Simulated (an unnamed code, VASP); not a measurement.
# Cu3AsS4 (Enargite) in two plane-wave programs

One calculation is typed for both programs; each brings its own data sets. How far apart do they land? The cell is taken from a series of runs on this material, whose earlier steps may have relaxed, scaled, displaced or heated it; both programs get it as it stands.

Calculated with the unnamed code; plane waves, with VASP 6.6.1 beside it; PBE0.

### 1. Starting point

Symmetry: Pmn2_1, No. 31, orthorhombic system. The conventional cell has a = 7.426 Å, b = 6.452 Å, c = 6.163 Å, α = 90.00°, β = 90.00°, γ = 90.00°. Nearest to Cu lie 4 S at 2.31 to 2.35 Å. Nearest to Cu lie 4 S at 2.29 to 2.33 Å. Nearest to As lie 4 S at 2.21 to 2.22 Å. Nearest to S lie 1 As at 2.21 Å and 3 Cu at 2.30 to 2.31 Å. Nearest to S lie 1 As at 2.21 Å and 3 Cu at 2.31 Å. Nearest to S lie 1 As at 2.22 Å and 3 Cu at 2.29 to 2.35 Å. Farther neighbours and most contacts between anions are not listed.

### 2. VASP: single point, PBE0

With cell and atoms fixed, the geometry can't cause a difference; cores, projectors, grids and the points listed under the comparison can.

Lines of VASP's logs that name or quote its potential files are left out.

The run reads the wave functions of an earlier VASP run, which isn't shown here.

Contents of INCAR:

```
SYSTEM = Cu3AsS4
PREC = Accurate
ENCUT = 400
EDIFF = 1E-06
NELM = 100
ISMEAR = -1
SIGMA = 0.02
LREAL = .FALSE.
ALGO = Normal
LHFCALC = .TRUE.
AEXX = 0.25
GGA = PE
LASPH = .TRUE.
NBANDS = 78
PRECFOCK = Fast
LORBIT = 11
LWAVE = .FALSE.
LCHARG = .FALSE.
ISIF = 2
```

Contents of POSCAR:

```
Cu3AsS4
1.0
    7.4260000000      0.0000000000      0.0000000000
    0.0000000000      6.4521000000      0.0000000000
    0.0000000000      0.0000000000      6.1631000000
Cu As S
6 2 8
Direct
    0.0000000000      0.1546000000      0.4996000000
    0.5000000000      0.8454000000      0.9996000000
    0.2480000000      0.3259000000      0.0077000000
    0.2520000000      0.6741000000      0.5077000000
    0.7520000000      0.3259000000      0.0077000000
    0.7480000000      0.6741000000      0.5077000000
    0.0000000000      0.8279000000      0.0000000000
    0.5000000000      0.1721000000      0.5000000000
    0.0000000000      0.8234000000      0.3592000000
    0.5000000000      0.1766000000      0.8592000000
    0.0000000000      0.1496000000      0.8750000000
    0.5000000000      0.8504000000      0.3750000000
    0.2557000000      0.3348000000      0.3795000000
    0.2443000000      0.6652000000      0.8795000000
    0.7443000000      0.3348000000      0.3795000000
    0.7557000000      0.6652000000      0.8795000000
```

Contents of KPOINTS:

```
Automatic mesh
0
Gamma
2 2 2
0 0 0
```

The projector-augmented-wave data sets are Cu, As and S (PBE family, release 64).

Launch:

```bash
export OMP_NUM_THREADS=3
mpirun -np 1 vasp_std
```

Numbers of over 12 decimals in the logs are rounded to 6 here.

What it wrote:

```text
[banner, memory and clock lines left out]
running    1 mpi-ranks, on    1 nodes
 distrk:  each k-point on    1 cores,    1 groups
 distr:  one band on    1 cores,    1 groups
 Offloading initialized ...    1 GPUs detected
 POSCAR found type information on POSCAR CuAsS
 POSCAR found :  3 types and      16 ions
 LDA part: xc-table for (Slater+PW92), standard interpolation
 found WAVECAR, reading the header
 POSCAR, INCAR and KPOINTS ok, starting setup
 FFT: planning ... GRIDC
 FFT: planning ... GRID_SOFT
 FFT: planning ... GRID
 reading WAVECAR
 the WAVECAR file was read successfully
 initial charge from wavefunction
 entering main loop
       N       E                     dE             d eps       ncg     rms          rms(c)
DAV:   1    -0.869039089013E+02   -0.86904E+02   -0.41358E+00  2024   0.434E+01    0.579E+00
DAV:   2    -0.863837635221E+02    0.52015E+00   -0.47853E+00  1768   0.432E+01    0.257E+00
DAV:   3    -0.865178651753E+02   -0.13410E+00   -0.62726E-01  1912   0.323E+00    0.165E+00
DAV:   4    -0.864976150326E+02    0.20250E-01   -0.18344E-01  1576   0.786E+00    0.808E-01
DAV:   5    -0.865003252145E+02   -0.27102E-02   -0.20257E-02  1984   0.136E+00    0.482E-01
DAV:   6    -0.864995402954E+02    0.78492E-03   -0.58594E-03  1760   0.132E+00    0.280E-01
DAV:   7    -0.864995723656E+02   -0.32070E-04   -0.16002E-03  1960   0.406E-01    0.139E-01
DAV:   8    -0.864995184051E+02    0.53961E-04   -0.18349E-04  1896   0.183E-01    0.892E-02
DAV:   9    -0.864994960039E+02    0.22401E-04   -0.72216E-05  1968   0.938E-02    0.536E-02
DAV:  10    -0.864994903113E+02    0.56926E-05   -0.14365E-05  1864   0.220E-02    0.287E-02
DAV:  11    -0.864994871710E+02    0.31403E-05   -0.18586E-06   856   0.205E-02    0.168E-02
DAV:  12    -0.864994858485E+02    0.13224E-05   -0.10146E-06   776   0.111E-02    0.973E-03
DAV:  13    -0.864994852779E+02    0.57062E-06   -0.87936E-07   750   0.126E-02
   1 F= -.86499485E+02 E0= -.86499485E+02  d E =-.133610E-11
```

OUTCAR, selected parts (step 2):

```text
ion  position               nearest neighbor table
   1  0.000  0.155  0.500-   9 2.31  11 2.31  13 2.35  15 2.35
   2  0.500  0.845  1.000-  10 2.31  12 2.31  14 2.35  16 2.35
   3  0.248  0.326  0.008-  13 2.29  10 2.30  11 2.31  14 2.33
   4  0.252  0.674  0.508-  14 2.29   9 2.30  12 2.31  13 2.33
   5  0.752  0.326  0.008-  15 2.29  10 2.30  11 2.31  16 2.33
   6  0.748  0.674  0.508-  16 2.29   9 2.30  12 2.31  15 2.33
   7  0.000  0.828  0.000-   9 2.21  11 2.21  14 2.22  16 2.22
   8  0.500  0.172  0.500-  10 2.21  12 2.21  13 2.22  15 2.22
   9  0.000  0.823  0.359-   7 2.21   6 2.30   4 2.30   1 2.31
  10  0.500  0.177  0.859-   8 2.21   5 2.30   3 2.30   2 2.31
  11  0.000  0.150  0.875-   7 2.21   1 2.31   5 2.31   3 2.31
  12  0.500  0.850  0.375-   8 2.21   2 2.31   6 2.31   4 2.31
  13  0.256  0.335  0.380-   8 2.22   3 2.29   4 2.33   1 2.35
  14  0.244  0.665  0.880-   7 2.22   4 2.29   3 2.33   2 2.35
  15  0.744  0.335  0.380-   8 2.22   5 2.29   6 2.33   1 2.35
  16  0.756  0.665  0.880-   7 2.22   6 2.29   5 2.33   2 2.35

  LATTYP: Found a simple orthorhombic cell.
 ALAT       =     6.1631000000
 B/A-ratio  =     1.0468919862
 C/A-ratio  =     1.2049131119

 Subroutine GETGRP returns: Found  4 space group operations
 (whereof  2 operations were pure point group operations)

The static configuration has the point symmetry C_1h.
 The point group associated with its full space group is C_2v.

 Found      8 irreducible k-points:

   k-points           NKPTS =      8   k-points in BZ     NKDIM =      8   number of bands    NBANDS=     78

   dimension x,y,z NGX =    48 NGY =   42 NGZ =   40
   dimension x,y,z NGXF=    96 NGYF=   84 NGZF=   80

   ENCUT  =  400.0 eV  29.40 Ry    5.42 a.u.  12.11 10.52 10.05*2*pi/ulx,y,z

   NELECT =     124.0000    total number of electrons

 k-points in reciprocal lattice and weights: Automatic mesh
   0.00000000  0.00000000  0.00000000       0.125
   0.50000000  0.00000000  0.00000000       0.125
   0.00000000  0.50000000  0.00000000       0.125
   0.50000000  0.50000000  0.00000000       0.125
   0.00000000  0.00000000  0.50000000       0.125
   0.50000000  0.00000000  0.50000000       0.125
   0.00000000  0.50000000  0.50000000       0.125
   0.50000000  0.50000000  0.50000000       0.125

  exchange ACFDT corr.  =         0.00000000  see jH, gK, PRB 81, 115126

 average (electrostatic) potential at core
       1 -57.2014       2 -57.2014       3 -57.2531       4 -57.2532       5 -57.2532
       6 -57.2531       7 -48.0160       8 -48.0160       9 -83.3177      10 -83.3177
      11 -83.2931      12 -83.2931      13 -83.3328      14 -83.3328      15 -83.3328
      16 -83.3328

 E-fermi :   4.4641

 k-point     1 :       0.0000    0.0000    0.0000
  band No.  band energies     occupation
    ...
     58       3.2365      2.00000
     59       3.5339      2.00000
     60       3.7949      2.00000
     61       3.8841      2.00000
     62       3.9572      2.00000
     63       5.9479      0.00000
     64       6.3387      0.00000
     65       7.7983      0.00000
     66       8.1733      0.00000
     67       8.3512      0.00000
    ...

 k-point     2 :       0.5000    0.0000    0.0000
  band No.  band energies     occupation
    ...
     58       2.6697      2.00000
     59       3.3105      2.00000
     60       3.3105      2.00000
     61       3.4489      2.00000
     62       3.4489      2.00000
     63       6.7633      0.00000
     64       6.7633      0.00000
     65       8.2066      0.00000
     66       8.2066      0.00000
     67       8.5044      0.00000
    ...

 k-point     3 :       0.0000    0.5000    0.0000
  band No.  band energies     occupation
    ...
     58       3.1297      2.00000
     59       3.1547      2.00000
     60       3.2780      2.00000
     61       3.4693      2.00000
     62       3.7625      2.00000
     63       6.3525      0.00000
     64       6.4108      0.00000
     65       7.9656      0.00000
     66       8.0660      0.00000
     67       8.1278      0.00000
    ...

  Total       -1.0442328     -2.1579184     -2.5192021      0.0000000      0.0000000      0.0000000
  in kB       -5.6656880    -11.7082058    -13.6684207      0.0000000      0.0000000      0.0000000
  external PRESSURE =     -10.3474381 kB  Pullay stress =       0.0000000 kB

  energy-cutoff  :      400.00
  volume of cell :      295.29
      direct lattice vectors                 reciprocal lattice vectors
     7.426000000  0.000000000  0.000000000     0.134661998  0.000000000  0.000000000
     0.000000000  6.452100000  0.000000000     0.000000000  0.154988298  0.000000000
     0.000000000  0.000000000  6.163100000     0.000000000  0.000000000  0.162256008

 POSITION                                       TOTAL-FORCE (eV/Angst)
 -----------------------------------------------------------------------------------
      0.00000      0.99749      3.07908         0.000000     -0.033449      0.046768
      3.71300      5.45461      6.16063         0.000000      0.033449      0.046768
      1.84165      2.10274      0.04746         0.009963      0.027917     -0.007786
      1.87135      4.34936      3.12901        -0.009963     -0.027917     -0.007786
      5.58435      2.10274      0.04746        -0.009963      0.027917     -0.007786
      5.55465      4.34936      3.12901         0.009963     -0.027917     -0.007786
      0.00000      5.34169      0.00000         0.000000      0.075224     -0.063006
      3.71300      1.11041      3.08155         0.000000     -0.075224     -0.063006
      0.00000      5.31266      2.21379         0.000000     -0.030018     -0.245252
      3.71300      1.13944      5.29534         0.000000      0.030018     -0.245252
      0.00000      0.96523      5.39271         0.000000     -0.273544      0.102888
      3.71300      5.48687      2.31116         0.000000      0.273544      0.102888
      1.89883      2.16016      2.33890         0.159967     -0.040712      0.087087
      1.81417      4.29194      5.42045        -0.159967      0.040712      0.087087
      5.52717      2.16016      2.33890        -0.159967     -0.040712      0.087087
      5.61183      4.29194      5.42045         0.159967      0.040712      0.087087
 -----------------------------------------------------------------------------------
    total drift:                               -0.000029     -0.000041      0.003764

  FREE ENERGIE OF THE ION-ELECTRON SYSTEM (eV)
  ---------------------------------------------------
  free  energy   TOTEN  =       -86.4994852779 eV

  energy  without entropy=      -86.4994852779  energy(sigma->0) =      -86.49948528

 total charge
# of ion       s       p       d       tot
------------------------------------------
    1        0.330   0.340   9.358  10.028
    2        0.330   0.340   9.358  10.028
    3        0.342   0.361   9.354  10.056
    4        0.342   0.361   9.354  10.056
    5        0.342   0.361   9.354  10.056
    6        0.342   0.361   9.354  10.056
    7        1.206   1.396   0.159   2.761
    8        1.206   1.396   0.159   2.761
    9        1.323   2.388   0.000   3.712
   10        1.323   2.388   0.000   3.712
   11        1.327   2.379   0.000   3.706
   12        1.327   2.379   0.000   3.706
   13        1.326   2.374   0.000   3.700
   14        1.326   2.374   0.000   3.700
   15        1.326   2.374   0.000   3.700
   16        1.326   2.374   0.000   3.700
--------------------------------------------------
tot         15.045  23.947  56.449  95.442

[... 3 further parts left out ...]
```

This run has no spin polarisation, so a moment on Cu, if there is one, isn't seen. The k-mesh is coarse for unscreened exact exchange, which converges slowly with it.

[end of part 1 of 2]

[Lines on the potential files, build, host, timing and source positions are cut from VASP's logs without a mark.]

[Logs are printed without paths, hosts, clocks, repeated set-up lines and the standing remarks that a program may print on its own settings, such as how far it seeks lower states.]

[Hosts, paths, dates, database ids (printed as entryN), source tags and the programs' standing remarks are cut or masked in the printed files.]

[VASP runs that did not converge can be left out without a line of their own.]
